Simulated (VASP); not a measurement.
# Cu3Sn (P6_3/mmc) in VASP: single point with PBEsol

Aim: the single point of Cu3Sn with PBEsol.

Program: VASP 6.6.1. These are calculated values, not measurements. Logs are shortened: lines on timing, memory, paths and dates and some standing lists are left out, and cuts for length are marked.

### Step 1. The cell of the first run

Symmetry: P6_3/mmc, No. 194, hexagonal system. The conventional cell has a = 5.482 Å, b = 5.482 Å, c = 4.250 Å, α = 90.00°, β = 90.00°, γ = 120.00°. Cu (site symmetry mm2) has 8 Cu at 2.56 to 2.92 Å and 4 Sn at 2.71 to 2.74 Å within 3.4 Å. Sn (site symmetry -6m2) has 12 Cu at 2.71 to 2.74 Å within 3.6 Å.

### Step 2. Single point, PBEsol

The input, INCAR:

```
SYSTEM = Cu3Sn
PREC     = Accurate       ! precision mode
ENCUT    = 600            ! plane-wave cutoff, eV
EDIFF    = 1E-6           ! SCF threshold, eV
ISMEAR   = 0              ! smearing method
SIGMA    = 0.1            ! smearing width, eV
LREAL    = .FALSE.        ! projectors in reciprocal space
LASPH    = .TRUE.         ! aspherical terms in the spheres
NELM     = 120            ! most SCF steps
ALGO     = Normal         ! electronic algorithm
ISIF     = 2              ! what is computed and relaxed
LWAVE    = .FALSE.        ! write WAVECAR
LCHARG   = .FALSE.        ! write CHGCAR
GGA      = PS             ! functional
NBANDS   = 57             ! bands
GGA_COMPAT= .FALSE.
```

The input, KPOINTS:

```
Automatic mesh
0
G
  3 3 4
  0 0 0
```

The input, POSCAR:

```
Cu3Sn
1.0
    5.4816212174      0.0000000000      0.0000000000
   -2.7408106087      4.7472232282      0.0000000000
    0.0000000000      0.0000000000      4.2502130971
Cu Sn
6 2
Direct
    0.1557471042      0.8442528958      0.7500000000
    0.3114942084      0.1557471042      0.2500000000
    0.8442528958      0.6885057916      0.2500000000
    0.1557471042      0.3114942084      0.7500000000
    0.6885057916      0.8442528958      0.7500000000
    0.8442528958      0.1557471042      0.2500000000
    0.3333333333      0.6666666667      0.2500000000
    0.6666666667      0.3333333333      0.7500000000
```

Potentials or basis: VASP PAW PBE potentials, release 64 (Cu, Sn_d).

Command:

```
cat potpaw_PBE.64/Cu/POTCAR potpaw_PBE.64/Sn_d/POTCAR > POTCAR
mpirun -np 1 vasp_std > vasp.out
```

OUTCAR:

```text
SYSTEM = Cu3Sn
   PREC = Accurate
   ENCUT = 600
   EDIFF = 1E-6
   ISMEAR = 0
   LREAL = .FALSE.
   LASPH = .TRUE.
   NELM = 120
   ISIF = 2
   GGA = PS

 ion  position               nearest neighbor table
   1  0.156  0.844  0.750-   5 2.56   4 2.56   3 2.59   3 2.59   2 2.59   2 2.59   7 2.71   7 2.71
                             8 2.74   8 2.74
   2  0.311  0.156  0.250-   6 2.56   3 2.56   4 2.59   4 2.59   1 2.59   1 2.59   8 2.71   8 2.71
                             7 2.74   7 2.74
   3  0.844  0.689  0.250-   2 2.56   6 2.56   5 2.59   5 2.59   1 2.59   1 2.59   8 2.71   8 2.71
                             7 2.74   7 2.74
   4  0.156  0.311  0.750-   1 2.56   5 2.56   2 2.59   2 2.59   6 2.59   6 2.59   7 2.71   7 2.71
                             8 2.74   8 2.74
   5  0.689  0.844  0.750-   1 2.56   4 2.56   3 2.59   3 2.59   6 2.59   6 2.59   7 2.71   7 2.71
                             8 2.74   8 2.74
   6  0.844  0.156  0.250-   2 2.56   3 2.56   4 2.59   4 2.59   5 2.59   5 2.59   8 2.71   8 2.71
                             7 2.74   7 2.74
   7  0.333  0.667  0.250-   1 2.71   1 2.71   5 2.71   5 2.71   4 2.71   4 2.71   3 2.74   2 2.74
                             6 2.74   6 2.74   3 2.74   2 2.74
   8  0.667  0.333  0.750-   6 2.71   6 2.71   2 2.71   2 2.71   3 2.71   3 2.71   4 2.74   5 2.74
                             1 2.74   1 2.74   4 2.74   5 2.74

  LATTYP: Found a hexagonal cell.
 ALAT       =     5.4816212174
 C/A-ratio  =     0.7753569480

  Lattice vectors:

 A1 = (   5.4816212174,   0.0000000000,   0.0000000000)
 A2 = (  -2.7408106087,   4.7472232282,   0.0000000000)
 A3 = (   0.0000000000,   0.0000000000,   4.2502130971)

Analysis of symmetry for initial positions (statically):
=====================================================================
 Subroutine PRICEL returns:
 Original cell was already a primitive cell.

 Routine SETGRP: Setting up the symmetry group for a
 hexagonal supercell.

 Subroutine GETGRP returns: Found 24 space group operations
 (whereof 12 operations were pure point group operations)
 out of a pool of 24 trial point group operations.

The static configuration has the point symmetry D_3d.
 The point group associated with its full space group is D_6h.

Analysis of symmetry for dynamics (positions and initial velocities):
=====================================================================
 Subroutine PRICEL returns:
 Original cell was already a primitive cell.

 Routine SETGRP: Setting up the symmetry group for a
 hexagonal supercell.

 Subroutine GETGRP returns: Found 24 space group operations
 (whereof 12 operations were pure point group operations)
 out of a pool of 24 trial point group operations.

The dynamic configuration has the point symmetry D_3d.
 The point group associated with its full space group is D_6h.

 Subroutine INISYM returns: Found 24 space group operations
 (whereof 12 operations are pure point group operations),
 and found     1 'primitive' translations

----------------------------------------------------------------------------------------

                                     Primitive cell

  volume of cell :     110.6011

  direct lattice vectors                    reciprocal lattice vectors
     5.481621217  0.000000000  0.000000000     0.182427782  0.105324729  0.000000000
    -2.740810609  4.747223228  0.000000000     0.000000000  0.210649458  0.000000000
     0.000000000  0.000000000  4.250213097     0.000000000  0.000000000  0.235282320

  length of vectors
     5.481621217  5.481621217  4.250213097     0.210649458  0.210649458  0.235282320

  position of ions in fractional coordinates (direct lattice)
     0.155747104  0.844252896  0.750000000
     0.311494208  0.155747104  0.250000000
     0.844252896  0.688505792  0.250000000
     0.155747104  0.311494208  0.750000000
     0.688505792  0.844252896  0.750000000
     0.844252896  0.155747104  0.250000000
     0.333333333  0.666666667  0.250000000
     0.666666667  0.333333333  0.750000000

  ion indices of the primitive-cell ions
   primitive index   ion index
                 1           1
                 2           2
                 3           3
                 4           4
                 5           5
                 6           6
                 7           7
                 8           8

----------------------------------------------------------------------------------------

 KPOINTS: Automatic mesh

Automatic generation of k-mesh.
 Grid dimensions read from file:
 generate k-points for:    3    3    4

 Generating k-lattice:

  Cartesian coordinates                     Fractional coordinates (reciprocal lattice)
     0.060809261  0.035108243  0.000000000     0.333333333  0.000000000  0.000000000
     0.000000000  0.070216486  0.000000000     0.000000000  0.333333333  0.000000000
     0.000000000  0.000000000  0.058820580     0.000000000  0.000000000  0.250000000

  Length of vectors
     0.070216486  0.070216486  0.058820580

  Shift w.r.t. Gamma in fractional coordinates (k-lattice)
     0.000000000  0.000000000  0.000000000

 Subroutine IBZKPT returns following result:
 ===========================================

 Found      9 irreducible k-points:

 Following reciprocal coordinates:
            Coordinates               Weight
  0.000000  0.000000  0.000000      1.000000
  0.333333  0.000000  0.000000      6.000000
  0.333333  0.333333  0.000000      2.000000
  0.000000  0.000000  0.250000      2.000000
  0.333333  0.000000  0.250000     12.000000
  0.333333  0.333333  0.250000      4.000000
  0.000000  0.000000  0.500000      1.000000
  0.333333  0.000000  0.500000      6.000000
  0.333333  0.333333  0.500000      2.000000
   k-points           NKPTS =      9   k-points in BZ     NKDIM =      9   number of bands    NBANDS=     57
   number of dos      NEDOS =    301   number of ions     NIONS =      8
   total plane-waves  NPLWV =  82944
   dimension x,y,z NGX =    48 NGY =   48 NGZ =   36
   dimension x,y,z NGXF=    96 NGYF=   96 NGZF=   72
   ions per type =               6   2
   NGX,Y,Z   is equivalent  to a cutoff of  14.56, 14.56, 14.08 a.u.
   NGXF,Y,Z  is equivalent  to a cutoff of  29.11, 29.11, 28.16 a.u.
 SYSTEM =  Cu3Sn
   PREC   = accura    normal or accurate (medium, high low for compatibility)
   ISTART =      0    job   : 0-new  1-cont  2-samecut
   ICHARG =      2    charge: 1-file 2-atom 10-const
   ISPIN  =      1    spin polarized calculation?
   LNONCOLLINEAR =      F non collinear calculations
   LSORBIT =      F    spin-orbit coupling
   LASPH  =      T    aspherical Exc in radial PAW
   ENCUT  =  600.0 eV  44.10 Ry    6.64 a.u.  10.95 10.95  8.49*2*pi/ulx,y,z
   NELM   =    120;   NELMIN=  2; NELMDL= -5     # of ELM steps
   EDIFF  = 0.1E-05   stopping-criterion for ELM
   LREAL  =      F    real-space projection
   EDIFFG = 0.1E-04   stopping-criterion for IOM
   NSW    =      0    number of steps for IOM
   IBRION =     -1    ionic relax: 0-MD 1-quasi-New 2-CG
   NFREE  =      0    steps in history (QN), initial steepest desc. (CG)
   ISIF   =      2    stress and relaxation
   ISYM   =      2    0-nonsym 1-usesym 2-fastsym
   POTIM  = 0.5000    time-step for ionic-motion
   TEBEG  =    0.0;   TEEND  =   0.0 temperature during run
   PSTRESS=    0.0 pullay stress
   NELECT =      94.0000    total number of electrons
   NUPDOWN=      -1.0000    fix difference up-down
   EMIN   =  10.00;   EMAX   =-10.00  energy-range for DOS
   EFERMI =   0.00;   METHOD = LEGACY
   ISMEAR =     0;   SIGMA  =   0.10  broadening in eV -4-tet -1-fermi 0-gaus
   EFERMI_NEDOS =   21; number of points for ismear=-14 and -15
   IALGO  =     38    algorithm
   IMIX   =      4    mixing-type and parameters
     AMIX     =   0.40;   BMIX     =  1.00
     AMIX_MAG =   1.60;   BMIX_MAG =  1.00
  volume/ion in A,a.u.               =      13.83        93.30
  Fermi-wavevector in a.u.,A,eV,Ry     =   1.550711  2.930420 32.718011  2.404706
  Thomas-Fermi vector in A             =   2.655335
   LORBIT       =      0    0 simple, 1 ext, 2 COOP (PROOUT), +10 PAW based schemes
   GGA     = PS    functional components
   LHFCALC =     F    Hartree Fock is set to
   AEXX    =    0.0000 exact exchange contribution
   IVDW    =     0    specifies the selected vdW correction
   LEPSILON=     F    determine dielectric tensor
   LRPA    =     F    only Hartree local field effects (RPA)
 non-spin polarized calculation
 Gauss-broadening in eV      SIGMA  =   0.10
  energy-cutoff  :      600.00
  volume of cell :      110.60
 maximum number of plane-waves:      3700
 NGX is ok and might be reduce to    48
   NGX = 21   NGY = 21   NGZ = 17

 number of electron      94.0000001 magnetization

 Free energy of the ion-electron system (eV)
  ---------------------------------------------------
  ext. energy  EPLUGINS =         0.00000000
  ---------------------------------------------------
  free energy    TOTEN  =       -34.30549288 eV

  energy without entropy =      -34.28051464  energy(sigma->0) =      -34.29300376

 E-fermi :   9.6124     XC(G=0): -12.6054

 val. band max:        9.5348984451   @ k =   0.3333   0.3333   0.0000
 cond. band min:       9.6382226004   @ k =   0.3333   0.3333   0.2500
 fundamental gap:      0.1033241554
 Fermi energy:         9.6123526104

 k-point     1 :       0.0000    0.0000    0.0000
  band No.  band energies     occupation
      1     -12.0790      2.00000
      2     -12.0591      2.00000
      3     -12.0591      2.00000
      4     -12.0451      2.00000
      5     -12.0287      2.00000
      6     -12.0287      2.00000
[... 49 lines left out ...]
     56      15.1212      0.00000
     57      16.8179      0.00000

 k-point     2 :       0.3333    0.0000    0.0000
  band No.  band energies     occupation
      1     -12.0710      2.00000
      2     -12.0622      2.00000
      3     -12.0513      2.00000
      4     -12.0513      2.00000
      5     -12.0344      2.00000
      6     -12.0338      2.00000
[... 414 lines left out ...]
      1     -12.0499      2.00000
      2     -12.0499      2.00000
      3     -12.0488      2.00000
      4     -12.0488      2.00000
      5     -12.0315      2.00000
      6     -12.0315      2.00000
[... 49 lines left out ...]
     56      17.1454      0.00000
     57      17.4536      0.00000

------------------------ aborting loop because EDIFF is reached ----------------------------------------

  FORCE on cell =-STRESS in cart. coord.  units (eV):
  Direction    XX          YY          ZZ          XY          YZ          ZX
  --------------------------------------------------------------------------------------
  -------------------------------------------------------------------------------------
  Total        0.4106246      0.4106246      1.1390079      0.0000000      0.0000000      0.0000000
  in kB        5.9483446      5.9483446     16.4997713      0.0000000      0.0000000      0.0000000
  external PRESSURE =       9.4654868 kB  Pullay stress =       0.0000000 kB

 VOLUME and BASIS-vectors are now :
 -----------------------------------------------------------------------------
  energy-cutoff  :      600.00
  volume of cell :      110.60
      direct lattice vectors                 reciprocal lattice vectors
     5.481621217  0.000000000  0.000000000     0.182427782  0.105324729  0.000000000
    -2.740810609  4.747223228  0.000000000     0.000000000  0.210649458  0.000000000
     0.000000000  0.000000000  4.250213097     0.000000000  0.000000000  0.235282320

 POSITION                                       TOTAL-FORCE (eV/Angst)
 -----------------------------------------------------------------------------------
     -1.46019      4.00786      3.18766        -0.051355      0.029650      0.000000
      1.28062      0.73937      1.06255        -0.051355     -0.029650      0.000000
      2.74081      3.26849      1.06255        -0.000000      0.059300     -0.000000
      0.00000      1.47873      3.18766        -0.000000     -0.059300      0.000000
      1.46019      4.00786      3.18766         0.051355      0.029650     -0.000000
      4.20100      0.73937      1.06255         0.051355     -0.029650      0.000000
     -0.00000      3.16482      1.06255        -0.000000      0.000000      0.000000
      2.74081      1.58241      3.18766        -0.000000      0.000000      0.000000
 -----------------------------------------------------------------------------------
    total drift:                               -0.000000      0.000000     -0.000000

  FREE ENERGIE OF THE ION-ELECTRON SYSTEM (eV)
  ---------------------------------------------------
  free  energy   TOTEN  =       -34.3054928770 eV

  energy  without entropy=      -34.2805146417  energy(sigma->0) =      -34.29300376
```

It took 98 s on 1 thread of Intel Xeon 8481C, shared host; peak memory 0.29 GiB.

Results:

```yaml
Free_energy: -34.3055 eV
Pressure: 0.9 GPa
Largest_force: 0.059 eV/Å
Band_gap_on_the_k_mesh: zero (bands 47 and 48 overlap by 2.67 eV)
```

Forces in eV/Å, atoms in the order of the input:
```
Cu  -0.051  0.030  0.000
Cu  -0.051 -0.030  0.000
Cu   0.000  0.059  0.000
Cu   0.000 -0.059  0.000
Cu   0.051  0.030  0.000
Cu   0.051 -0.030  0.000
Sn   0.000  0.000  0.000
Sn   0.000  0.000  0.000
```

Stress tensor (GPa, compression positive):
```
0.59 0.00 0.00
0.00 0.59 0.00
0.00 0.00 1.65
```

Caveat: the k points lie up to 0.44 Å⁻¹ apart, too coarse for converged energies and pressures of a metal; the PAW data sets were made with another functional, which shifts forces and pressure a little; spin-orbit coupling is left out, which moves the levels of the heavy elements.

The gap in the log of VASP goes by the Fermi energy; the results here count the filled bands.